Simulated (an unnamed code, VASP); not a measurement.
# BaTe: VASP beside the unnamed code, part 2 of 2

Aim: how closely do two programs agree when they are given the same cell, functional and k mesh? The cell is taken from a series of VASP runs on this material, whose earlier steps may have relaxed, scaled or displaced it; both programs get it as it stands. Other levels of theory on this material are compared in a session of their own.

VASP 6.6.1 and the unnamed code.

So far. Step 2 (VASP: band structure, r2SCAN, spin-orbit coupling): The run ends at a pressure of 1.44 GPa.

**3. The unnamed code: band structure, r2SCAN, spin-orbit coupling**

Level of this step: the unnamed code beside VASP: Kohn-Sham DFT, plane waves, r2SCAN, spin-orbit coupling (unnamed code).

The unnamed code runs on its fully relativistic PAW (standard-fr) files.

The same cell, functional, mesh and smearing now go to the unnamed code, which takes its cutoff from its data sets.

Contents of input.yaml:

```yaml
crystal:
  lattice:
    - [0.0, 3.493, 3.493]
    - [3.493, 0.0, 3.493]
    - [3.493, 3.493, 0.0]
  atoms:
    - { symbol: Ba, position: [0.0, 0.0, 0.0] }
    - { symbol: Te, position: [0.5, 0.5, 0.5] }
hamiltonian:
  xc: r2scan
  pseudopotentials: { kind: paw_fr }
magnetization:
  noncollinear: true
  spin_orbit: true
kpoints:
  mp_grid: { grid: [6, 6, 6] }
  band_path:
    path:
      - [0.0, 0.0, 0.0]
      - [0.16667, 0.0, 0.16667]
      - [0.33333, 0.0, 0.33333]
      - [0.5, 0.0, 0.5]
      - [0.5, 0.08333, 0.58333]
      - [0.5, 0.19444, 0.69444]
      - [0.5, 0.25, 0.75]
      - [0.45833, 0.29167, 0.75]
      - [0.40278, 0.34722, 0.75]
      - [0.375, 0.375, 0.75]
      - [0.20833, 0.20833, 0.41667]
      - [0.08333, 0.08333, 0.16667]
      - [0.0, 0.0, 0.0]
      - [0.22222, 0.22222, 0.22222]
      - [0.38889, 0.38889, 0.38889]
      - [0.51389, 0.47222, 0.51389]
      - [0.55556, 0.38889, 0.55556]
      - [0.61111, 0.27778, 0.61111]
      - [0.61111, 0.25, 0.63889]
      - [0.56944, 0.25, 0.68056]
      - [0.51389, 0.25, 0.73611]
      - [0.5, 0.27778, 0.72222]
      - [0.5, 0.38889, 0.61111]
      - [0.5, 0.47222, 0.52778]
      - [0.48611, 0.48611, 0.52778]
      - [0.43056, 0.43056, 0.63889]
      - [0.38889, 0.38889, 0.72222]
      - [0.59722, 0.19444, 0.59722]
      - [0.55556, 0.11111, 0.55556]
      - [0.5, 0.0, 0.5]
    npoints: 1
scf:
  occupations: { method: gaussian, width: 0.03 }
  n_extra_bands: 14
output:
  forces: true
  stress: true
  eigenvalues: true
```

Launch:

```console
dft run input.yaml --threads 2 --pin off --max-ram 4608MiB --backend cpu --events-out ev --progress --plain --runs-dir out
```

Numbers of over 12 decimals in the logs are rounded to 6 here.

The program printed:

```text
scf.n_extra_bands = 14 over 26 filled bands (N_el = 26.0): the run solves 40 bands
Engine: dft, aarch64-unknown-linux-gnu
Pseudopotentials: kind: paw_fr
Pseudopotential: Ba, paw_fr, valence charge 10, recommended cutoff 500 eV (meta_gga), Ba.paw#standard-fr
Pseudopotential: Te, paw_fr, valence charge 16, recommended cutoff 500 eV (meta_gga), Te.paw#standard-fr
Functional definition: r2SCAN
  parameter k0 = 0.174
  parameter k1 = 0.065
  parameter a1 = 4.9479
  exchange = r2scan_x(k0 = k0, k1 = k1, a1 = a1)
  correlation = r2scan_c
non-collinear run that drives no moment, with spin-orbit: no starting moment large enough to seed its density (crystal.atoms[].spin), no starting occupations that ask for one, no magnetisation constraint and no magnetic field, so the semilocal B_xc is pinned to zero
Crystal: 2 atoms, lattice volume = 85.237 Å³
Basis set: ecut = 500 eV, 2109 PW (Γ), exchange–correlation on 160×160×160 points (64 copies of the dense FFT grid, shifted against one another)
Bands: 40, of which v1, the nominal top of the filled ones, is band 26 counted from 1 (25 counted from 0)
Symmetry: 48 space group operations + 48 with time reversal
Magnetic group: BNS 225.117 (UNI 1619), of the structure as read, at distance tolerance 4.4e-5 Å
k-points: 16 of 216
Projection manifold: j_resolved (fully-relativistic pseudo-atomic orbitals)
Non-local potential: Ba, projectors of the file, l = 0: 3, l = 1: 4, l = 2: 4, l = 3: 4
Non-local potential: Te, projectors of the file, l = 0: 2, l = 1: 4, l = 2: 4, l = 3: 4
PAW form: soft (Blöchl's): semilocal exchange-correlation on the pseudo side does not see the compensation charge
PAW frozen core: Ba, regenerated for the run's functional (the file was generated under x = pbe(κ = 0.804, μ = 0.219515), c = pbe(β = 0.066725))
PAW frozen core: Te, regenerated for the run's functional (the file was generated under x = pbe(κ = 0.804, μ = 0.219515), c = pbe(β = 0.066725))
PAW one-centre angular grid: Ba, 302 points (default); XC on 160 Gauss nodes
PAW one-centre angular grid: Te, 590 points (default); XC on 224 Gauss nodes
Initial density: superposition of atomic densities (chi_scale 0.1, normalization cell, long waves kept (reshape's long-wave potential 0.00 eV rms))
Initial wavefunctions: pseudopotential atomic-orbital guess
Functional: x = r2scan, c = r2scan; τ floored in thin density (d = 2e-4 eV/Å³)
SCF iter   1: F=—  HF=-12938.940007 eV  |F-HF|=—  |Δ(HF+E_count)|=         —  Δρ=2.71e-2  dr2=1.13e0  dr2_τ=1.75e-3  dr2_m=0.00e0 (ungated)  ethr=3.10e-3  |M|=0.00e0 ∫|m|=0.00e0 μB  |m|>n=0.0e0 m-floor=0.0e0 τ_xc=0.0e0  β_m=0.30  ⟨swp⟩=10.2  Hψ=2154  notcnv=0  defer=40
preconditioner: auto → none  [insulator: Δε(μ)=0.869 eV  Ē_g=11.554 eV  σ=0.030 eV  W_gap=1.00  n_scr=14 (ndim 8)  ℏωp=13.9 eV  f_vac=0.000  D(μ)=0.00/eV (n_scr^D=0)  ε∞_Penn≈2.5]
SCF iter   2: F=—  HF=-12938.703489 eV  |F-HF|=—  |Δ(HF+E_count)|=   2.37e-1  Δρ=1.46e-2  dr2=2.33e-1  dr2_τ=4.20e-4  dr2_m=0.00e0 (ungated)  ethr=3.10e-3  |M|=0.00e0 ∫|m|=0.00e0 μB  |m|>n=0.0e0 m-floor=0.0e0 τ_xc=0.0e0  β_m=0.40  ⟨swp⟩=4.0  Hψ=693  notcnv=0  defer=120
SCF iter   3: F=—  HF=-12938.687286 eV  |F-HF|=—  |Δ(HF+E_count)|=   1.62e-2  Δρ=5.88e-3  dr2=3.23e-2  dr2_τ=1.42e-4  dr2_m=0.00e0 (ungated)  ethr=8.95e-4  |M|=0.00e0 ∫|m|=0.00e0 μB  |m|>n=0.0e0 m-floor=0.0e0 τ_xc=0.0e0  β_m=0.61  ⟨swp⟩=4.1  Hψ=569  notcnv=0  defer=120
SCF iter   4: F=—  HF=-12938.698781 eV  |F-HF|=—  |Δ(HF+E_count)|=   1.15e-2  Δρ=5.52e-4  dr2=1.76e-4  dr2_τ=1.31e-6  dr2_m=0.00e0 (ungated)  ethr=1.24e-4  |M|=0.00e0 ∫|m|=0.00e0 μB  |m|>n=0.0e0 m-floor=0.0e0 τ_xc=0.0e0  β_m=0.70  ⟨swp⟩=2.5  Hψ=386  notcnv=0  defer=120
SCF iter   5: F=—  HF=-12938.698962 eV  |F-HF|=—  |Δ(HF+E_count)|=   1.82e-4  Δρ=1.12e-4  dr2=4.99e-6  dr2_τ=3.23e-8  dr2_m=0.00e0 (ungated)  ethr=6.76e-7  |M|=0.00e0 ∫|m|=0.00e0 μB  |m|>n=0.0e0 m-floor=0.0e0 τ_xc=0.0e0  β_m=0.84  ⟨swp⟩=2.8  Hψ=453  notcnv=0  defer=120
SCF iter   6: F=—  HF=-12938.698951 eV  |F-HF|=—  |Δ(HF+E_count)|=   1.12e-5  Δρ=1.82e-5  dr2=3.24e-7  dr2_τ=5.31e-9  dr2_m=0.00e0 (ungated)  ethr=1.92e-8  |M|=0.00e0 ∫|m|=0.00e0 μB  |m|>n=0.0e0 m-floor=0.0e0 τ_xc=0.0e0  β_m=0.77  ⟨swp⟩=2.1  Hψ=523  notcnv=0  defer=120
SCF iter   7: F=-12938.698951 eV  HF=-12938.698951 eV  |F-HF|=3.95e-9  |Δ(HF+E_count)|=   8.76e-8  Δρ=1.18e-6  dr2=7.22e-10  dr2_τ=4.39e-11  dr2_m=0.00e0 (ungated)  ethr=3.85e-10  |M|=0.00e0 ∫|m|=0.00e0 μB  |m|>n=0.0e0 m-floor=0.0e0 τ_xc=0.0e0  ⟨swp⟩=16.2  Hψ=2292  notcnv=0
SCF 1 converged in 7 iterations: F = -12938.698951 eV  dr2 = 7.22e-10
  greatest PAW one-centre occupation: 0.996 electrons in one spin orbital (limit 2), on the Te atom at site 1 (counted from 0), in its partial waves of l = 2
NSCF: frozen V_eff on 30 k-points
SCF converged after 7 iterations
Magnetization: |M| = 0.0000 μB,  M = (+0.0000, +0.0000, +0.0000) μB
Absolute magnetization: 0.0000 μB (∫|m|)
  site 0: m = (+0.0000, +0.0000, +0.0000) μB, |m| = 0.0000 μB  (R = 1.44 Å)
  site 1: m = (+0.0000, +0.0000, +0.0000) μB, |m| = 0.0000 μB  (R = 1.44 Å)
Free energy (F): -12938.698951 eV
Harris-Foulkes:  -12938.698951 eV  (|F-HF|=3.95e-9)
Internal energy: -12938.698951 eV  (E = F + TS)
E sigma→0 (E₀):  -12938.698951 eV
Fermi energy:    7.336579 eV
--- Per-component energies (eV) ---
  E_band       = -348.854298
  E_kinetic    = 350.173645
  E_local      = -1842.488205  (includes V_loc(G=0)·N_el)
  E_nonlocal   = -253.764265
  E_hartree    = 1036.150502
  E_xc         = -273.569153
  E_vxc        = -260.535095  (∫ρ·V_xc dr)
  E_paw        = -9914.012585  (= ΣΔE_a)
  E_vpaw       = -428.469705  (= ΣTr[D̂ρ^β])
  E_aug_tail   = -0.000038  (compensation charges beyond the density's cutoff)
  E_vtau       = 13.927492  (kinetic-family band-sum trace: ∫τ·v_τ [+ j·A + Jᵃ·Aᵃ] dr)
  E_ewald      = -2041.556240
  E_core_change = 0.367389  (= ΣΔE_core)
  E_smearing   = -0.000000  (= −TS)
  E_closure    = 0.000000  (closes the sum)
  Σ components = -12938.698951   (vs F -12938.698951, Δ=0.00e0)
--- Forces (eV/Å), atoms counted from 1 ---
  atom   1  Ba    -0.00000000     0.00000000    -0.00000000
  atom   2  Te     0.00000000     0.00000000     0.00000000
  max |Σ_I F_I| component: 3.46e-29 eV/Å
--- Stress (GPa, compression-positive) ---
        1.071724       0.000000      -0.000000
        0.000000       1.071724       0.000000
        0.000000      -0.000000       1.071724
  P = ⅓ Tr σ = 1.0717 GPa (10.717 kbar)
--- Band table (eV; the first three rows and the last of 16) ---
  k-point 0: bands = [... 22 lower, 6.4989, 6.4989, 6.4989, 6.4989, 9.6313, 9.6313, 9.6313, 9.6313, ... 10 higher]
  k-point 1: bands = [... 22 lower, 5.8864, 5.8864, 6.1175, 6.1175, 9.6966, 9.6966, 9.9831, 9.9831, ... 10 higher]
  k-point 2: bands = [... 22 lower, 5.2333, 5.2333, 5.5661, 5.5661, 10.0987, 10.0987, 10.8805, 10.8805, ... 10 higher]
  k-point 15: bands = [... 22 lower, 5.3545, 5.3545, 5.6382, 5.6382, 9.2023, 9.2023, 11.2608, 11.2608, ... 10 higher]
```

Wall time 26 s (2 threads of Arm Neoverse V2, shared host); peak memory 0.88 GiB; 51 s of CPU time.

**4. Differences**

Known differences besides the potentials themselves: spin-orbit coupling enters by fully relativistic files in the unnamed code and inside the spheres in VASP; VASP keeps PBE cores, the unnamed code makes them for the functional; the data sets hold 26 valence electrons in the unnamed code (fully relativistic PAW (standard-fr) files) and 16 in VASP; the cutoff is 500 eV in the unnamed code and 350 eV in VASP. Total energies have different zeros and are not compared.

The two programs side by side:

```csv
quantity,unnamed code,VASP,difference
pressure (GPa),1.07,1.44,-0.37
gap over the path points (eV),1.675,1.589,+0.087
```

Levels at points of the path, from each program's valence-band top (eV; 6 filled, then empty):

```csv
k (reciprocal lattice),unnamed code,VASP
0.000 0.000 0.000,-0.83 -0.83 0.00 0.00 0.00 0.00 3.13 3.13 3.13 3.13 3.20 3.20,-0.83 -0.83 0.00 0.00 0.00 0.00 3.04 3.04 3.04 3.04 3.11 3.11
0.167 0.000 0.167,-1.47 -1.47 -0.60 -0.60 -0.19 -0.19 2.63 2.63 3.85 3.85 3.97 3.97,-1.51 -1.51 -0.63 -0.63 -0.21 -0.21 2.55 2.55 3.78 3.78 3.91 3.91
0.333 0.000 0.333,-1.79 -1.79 -0.84 -0.84 -0.34 -0.34 1.94 1.94 4.49 4.49 4.66 4.66,-1.85 -1.85 -0.87 -0.87 -0.37 -0.37 1.86 1.86 4.40 4.40 4.60 4.60
0.500 0.000 0.500,-1.44 -1.44 -0.85 -0.85 -0.35 -0.35 1.68 1.68 4.77 4.77 5.21 5.21,-1.49 -1.49 -0.88 -0.88 -0.38 -0.38 1.59 1.59 4.68 4.68 5.12 5.12
0.500 0.083 0.583,-1.46 -1.46 -0.98 -0.98 -0.55 -0.55 1.97 1.97 4.94 4.94 5.65 5.65,-1.50 -1.50 -1.03 -1.03 -0.59 -0.59 1.90 1.90 4.86 4.86 5.57 5.57
0.500 0.194 0.694,-1.64 -1.64 -1.15 -1.15 -0.94 -0.94 3.01 3.01 4.41 4.41 5.19 5.19,-1.68 -1.68 -1.21 -1.21 -1.00 -1.00 2.97 2.97 4.39 4.39 5.11 5.11
0.500 0.250 0.750,-1.70 -1.70 -1.10 -1.10 -1.05 -1.05 3.63 3.63 3.74 3.74 5.26 5.26,-1.74 -1.74 -1.16 -1.16 -1.11 -1.11 3.61 3.61 3.72 3.72 5.18 5.18
0.458 0.292 0.750,-1.69 -1.69 -1.16 -1.16 -0.98 -0.98 3.20 3.20 4.24 4.24 5.33 5.33,-1.74 -1.74 -1.22 -1.22 -1.04 -1.04 3.16 3.16 4.22 4.22 5.25 5.25
0.403 0.347 0.750,-1.67 -1.67 -1.21 -1.21 -0.91 -0.91 2.79 2.79 4.98 4.98 5.58 5.58,-1.72 -1.72 -1.27 -1.27 -0.96 -0.96 2.74 2.74 4.97 4.97 5.52 5.52
0.375 0.375 0.750,-1.67 -1.67 -1.22 -1.22 -0.90 -0.90 2.74 2.74 5.23 5.23 5.46 5.46,-1.72 -1.72 -1.28 -1.28 -0.95 -0.95 2.69 2.69 5.23 5.23 5.42 5.42
```

Among the levels compared at these points, filled levels agree within 70 meV and empty ones within 95 meV.

**5. Results**

| Quantity | Value |
| --- | --- |
| difference in gap over the path points (band structure, r2SCAN, spin-orbit coupling) | 0.087 eV |

**Reading.** The difference in gap over the path points is 0.087 eV (band structure, r2SCAN, spin-orbit coupling), beyond the 0.08 eV picked in this series as the mark of a large difference. 5 further runs of this series are not shown here. How closely two codes agree says nothing of how well the functional describes the real material.

[Lines on the potential files, build, host, timing and source positions are cut from VASP's logs without a mark.]

[Logs are printed without paths, hosts, clocks, repeated set-up lines and the standing remarks that a program may print on its own settings, such as how far it seeks lower states.]

[Hosts, paths, dates, database ids (printed as entryN), source tags and the programs' standing remarks are cut or masked in the printed files.]
